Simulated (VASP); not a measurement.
# FeSi (P2_13) in VASP: single point with PBEsol

Aim: the single point of FeSi with PBEsol.

All numbers are computed with VASP 6.6.1; they aren't measurements. Logs are shortened: lines on timing, memory, paths and dates and some standing lists are left out, and cuts for length are marked.

## Step 1: The crystal as given

The structure is cubic, space group P2_13 (No. 198). Conventional cell: a = 4.551 Å, b = 4.551 Å, c = 4.551 Å, α = 90.00°, β = 90.00°, γ = 90.00°. Fe (site symmetry 3) is surrounded by 7 Si at 2.32 to 2.55 Å. Around Si (site symmetry 3) lie 7 Fe at 2.32 to 2.55 Å.

## Step 2: Single point, PBEsol

File INCAR:

```
SYSTEM = FeSi
ALGO = Normal
EDIFF = 1E-7
ENCUT = 520
GGA = PS
ISIF = 2
ISMEAR = 0
LASPH = .True.
LCHARG = .False.
LREAL = .False.
LWAVE = .False.
NBANDS = 34
NELM = 80
PREC = Accurate
SIGMA = 0.1
```

File KPOINTS:

```
k-points
0
Gamma
  4 4 4
  0 0 0
```

File POSCAR:

```
FeSi
1.0
    4.5507000000      0.0000000000      0.0000000000
    0.0000000000      4.5507000000      0.0000000000
    0.0000000000      0.0000000000      4.5507000000
Fe Si
4 4
Direct
    0.1365200000      0.1365200000      0.1365200000
    0.3634800000      0.8634800000      0.6365200000
    0.6365200000      0.3634800000      0.8634800000
    0.8634800000      0.6365200000      0.3634800000
    0.8424000000      0.8424000000      0.8424000000
    0.6576000000      0.1576000000      0.3424000000
    0.3424000000      0.6576000000      0.1576000000
    0.1576000000      0.3424000000      0.6576000000
```

Potentials or basis: VASP PAW PBE potentials, release 64 (Fe, Si).

Started as:

```
$ cat potpaw_PBE.64/Fe/POTCAR potpaw_PBE.64/Si/POTCAR > POTCAR
$ mpirun -np 1 vasp_std > vasp.out
```

OUTCAR:

```text
SYSTEM = FeSi
   EDIFF = 1E-7
   ENCUT = 520
   GGA = PS
   ISIF = 2
   ISMEAR = 0
   LASPH = .True.
   LREAL = .False.
   NELM = 80
   PREC = Accurate

 ion  position               nearest neighbor table
   1  0.137  0.137  0.137-   5 2.32   6 2.37   7 2.37   8 2.37   7 2.55   8 2.55   6 2.55   3 2.79
                             4 2.79   2 2.79   2 2.79   4 2.79   3 2.79
   2  0.363  0.863  0.637-   6 2.32   5 2.37   7 2.37   8 2.37   7 2.55   8 2.55   5 2.55   1 2.79
                             1 2.79   3 2.79   3 2.79   4 2.79   4 2.79
   3  0.637  0.363  0.863-   7 2.32   6 2.37   5 2.37   8 2.37   8 2.55   6 2.55   5 2.55   1 2.79
                             4 2.79   2 2.79   2 2.79   4 2.79   1 2.79
   4  0.863  0.637  0.363-   8 2.32   6 2.37   7 2.37   5 2.37   6 2.55   5 2.55   7 2.55   1 2.79
                             3 2.79   2 2.79   1 2.79   2 2.79   3 2.79
   5  0.842  0.842  0.842-   1 2.32   2 2.37   3 2.37   4 2.37   3 2.55   4 2.55   2 2.55   6 2.82
                             7 2.82   8 2.82   6 2.82   8 2.82   7 2.82
   6  0.658  0.158  0.342-   2 2.32   1 2.37   3 2.37   4 2.37   3 2.55   4 2.55   1 2.55   8 2.82
                             5 2.82   5 2.82   7 2.82   7 2.82   8 2.82
   7  0.342  0.658  0.158-   3 2.32   2 2.37   1 2.37   4 2.37   4 2.55   2 2.55   1 2.55   8 2.82
                             5 2.82   8 2.82   6 2.82   6 2.82   5 2.82
   8  0.158  0.342  0.658-   4 2.32   2 2.37   3 2.37   1 2.37   2 2.55   1 2.55   3 2.55   7 2.82
                             5 2.82   7 2.82   5 2.82   6 2.82   6 2.82

  LATTYP: Found a simple cubic cell.
 ALAT       =     4.5507000000

  Lattice vectors:

 A1 = (   4.5507000000,   0.0000000000,   0.0000000000)
 A2 = (   0.0000000000,   4.5507000000,   0.0000000000)
 A3 = (   0.0000000000,   0.0000000000,   4.5507000000)

Analysis of symmetry for initial positions (statically):
=====================================================================
 Subroutine PRICEL returns:
 Original cell was already a primitive cell.

 Routine SETGRP: Setting up the symmetry group for a
 simple cubic supercell.

 Subroutine GETGRP returns: Found 12 space group operations
 (whereof  3 operations were pure point group operations)
 out of a pool of 48 trial point group operations.

The static configuration has the point symmetry C_3 .
 The point group associated with its full space group is T   .

Analysis of symmetry for dynamics (positions and initial velocities):
=====================================================================
 Subroutine PRICEL returns:
 Original cell was already a primitive cell.

 Routine SETGRP: Setting up the symmetry group for a
 simple cubic supercell.

 Subroutine GETGRP returns: Found 12 space group operations
 (whereof  3 operations were pure point group operations)
[... 113 lines left out ...]
   NUPDOWN=      -1.0000    fix difference up-down
   EMIN   =  10.00;   EMAX   =-10.00  energy-range for DOS
   EFERMI =   0.00;   METHOD = LEGACY
   ISMEAR =     0;   SIGMA  =   0.10  broadening in eV -4-tet -1-fermi 0-gaus
   EFERMI_NEDOS =   21; number of points for ismear=-14 and -15
   IALGO  =     38    algorithm
   IMIX   =      4    mixing-type and parameters
     AMIX     =   0.40;   BMIX     =  1.00
     AMIX_MAG =   1.60;   BMIX_MAG =  1.00
  volume/ion in A,a.u.               =      11.78        79.50
  Fermi-wavevector in a.u.,A,eV,Ry     =   1.307406  2.470639 23.256570  1.709310
  Thomas-Fermi vector in A             =   2.438142
   LORBIT       =      0    0 simple, 1 ext, 2 COOP (PROOUT), +10 PAW based schemes
   GGA     = PS    functional components
   LHFCALC =     F    Hartree Fock is set to
   AEXX    =    0.0000 exact exchange contribution
   IVDW    =     0    specifies the selected vdW correction
   LEPSILON=     F    determine dielectric tensor
   LRPA    =     F    only Hartree local field effects (RPA)
 non-spin polarized calculation
 Gauss-broadening in eV      SIGMA  =   0.10
  energy-cutoff  :      520.00
  volume of cell :       94.24
 maximum number of plane-waves:      2560
 NGX is ok and might be reduce to    36
   NGX = 17   NGY = 17   NGZ = 17

 number of electron      47.9999995 magnetization

 Free energy of the ion-electron system (eV)
  ---------------------------------------------------
  ext. energy  EPLUGINS =         0.00000000
  ---------------------------------------------------
  free energy    TOTEN  =       -63.25405780 eV

  energy without entropy =      -63.22546719  energy(sigma->0) =      -63.23976250

 E-fermi :   8.8390     XC(G=0): -12.5637

 val. band max:        8.7685121282   @ k =   0.5000   0.0000   0.0000
 cond. band min:       8.8983858954   @ k =   0.2500   0.2500   0.0000
 fundamental gap:      0.1298737673
 Fermi energy:         8.8390176962

 k-point     1 :       0.0000    0.0000    0.0000
  band No.  band energies     occupation
      1      -3.9577      2.00000
      2       1.1710      2.00000
      3       1.1710      2.00000
      4       1.1710      2.00000
      5       3.9772      2.00000
      6       3.9772      2.00000
[... 396 lines left out ...]
     33      14.5533      0.00000
     34      14.5533      0.00000

------------------------ aborting loop because EDIFF is reached ----------------------------------------

  FORCE on cell =-STRESS in cart. coord.  units (eV):
  Direction    XX          YY          ZZ          XY          YZ          ZX
  --------------------------------------------------------------------------------------
  -------------------------------------------------------------------------------------
  Total      -11.4522311    -11.4522311    -11.4522311      0.0000000      0.0000000     -0.0000000
  in kB     -194.7000515   -194.7000515   -194.7000515      0.0000000      0.0000000     -0.0000000
  external PRESSURE =    -194.7000515 kB  Pullay stress =       0.0000000 kB

 VOLUME and BASIS-vectors are now :
 -----------------------------------------------------------------------------
  energy-cutoff  :      520.00
  volume of cell :       94.24
      direct lattice vectors                 reciprocal lattice vectors
     4.550700000  0.000000000  0.000000000     0.219746413  0.000000000  0.000000000
     0.000000000  4.550700000  0.000000000     0.000000000  0.219746413  0.000000000
     0.000000000  0.000000000  4.550700000     0.000000000  0.000000000  0.219746413

 POSITION                                       TOTAL-FORCE (eV/Angst)
 -----------------------------------------------------------------------------------
      0.62126      0.62126      0.62126        -0.147465     -0.147465     -0.147465
      1.65409      3.92944      2.89661         0.147465      0.147465     -0.147465
      2.89661      1.65409      3.92944        -0.147465      0.147465      0.147465
      3.92944      2.89661      1.65409         0.147465     -0.147465      0.147465
      3.83351      3.83351      3.83351        -0.161541     -0.161541     -0.161541
      2.99254      0.71719      1.55816         0.161541      0.161541     -0.161541
      1.55816      2.99254      0.71719        -0.161541      0.161541      0.161541
      0.71719      1.55816      2.99254         0.161541     -0.161541      0.161541
 -----------------------------------------------------------------------------------
    total drift:                               -0.000001     -0.000001      0.000000

  FREE ENERGIE OF THE ION-ELECTRON SYSTEM (eV)
  ---------------------------------------------------
  free  energy   TOTEN  =       -63.2540578022 eV

  energy  without entropy=      -63.2254671927  energy(sigma->0) =      -63.23976250
```

stdout:

```text
POSCAR found type information on POSCAR FeSi
 POSCAR found :  2 types and       8 ions
 scaLAPACK will be used
 -----------------------------------------------------------------------------
|                                                                             |
|                                                                             |
|     You enforced a specific xc type in the INCAR file but a different       |
|     I HOPE YOU KNOW WHAT YOU ARE DOING!                                     |
|                                                                             |
 -----------------------------------------------------------------------------

 LDA part: xc-table for (Slater+PW92), standard interpolation
 POSCAR, INCAR and KPOINTS ok, starting setup
 FFT: planning ... GRIDC
 FFT: planning ... GRID_SOFT
 FFT: planning ... GRID
 WAVECAR not read
 entering main loop
```

Run time: 39 s. Hardware: 1 thread of Intel Xeon Platinum 8488C (Sapphire Rapids), shared host; peak memory 0.2 GiB.

What came out:

```yaml
Free_energy: -63.2541 eV
Pressure: -19.5 GPa
Largest_force: 0.280 eV/Å
Band_gap_on_the_k_mesh: 0.13 eV, indirect (least direct gap 0.15 eV)
```

Forces on the atoms (eV/Å):
```
Fe  -0.147 -0.147 -0.147
Fe   0.147  0.147 -0.147
Fe  -0.147  0.147  0.147
Fe   0.147 -0.147  0.147
Si  -0.162 -0.162 -0.162
Si   0.162  0.162 -0.162
Si  -0.162  0.162  0.162
Si   0.162 -0.162  0.162
```

Levels at points of the mesh, in eV from the valence-band top:
```csv
k point,band 20,band 21,band 22,band 23,band 24,band 25,band 26,band 27,band 28,band 29
"(0.00, 0.00, 0.00)",-0.23,-0.23,-0.23,-0.01,-0.01,0.58,0.58,0.58,2.72,2.72
"(0.50, 0.00, 0.00)",-1.11,-0.32,-0.32,0.00,0.00,0.16,0.16,1.57,1.57,1.96
"(0.50, 0.50, 0.00)",-1.14,-0.91,-0.91,-0.30,-0.30,0.57,0.57,1.15,1.15,2.41
"(0.50, 0.50, 0.50)",-0.64,-0.59,-0.59,-0.59,-0.59,0.42,0.42,0.42,0.42,5.19
```

Caveat: so large a pressure means that the cell lies far from this level's equilibrium, or that cutoff or potentials fall short; the potentials were made for another functional, which shifts forces and pressure.
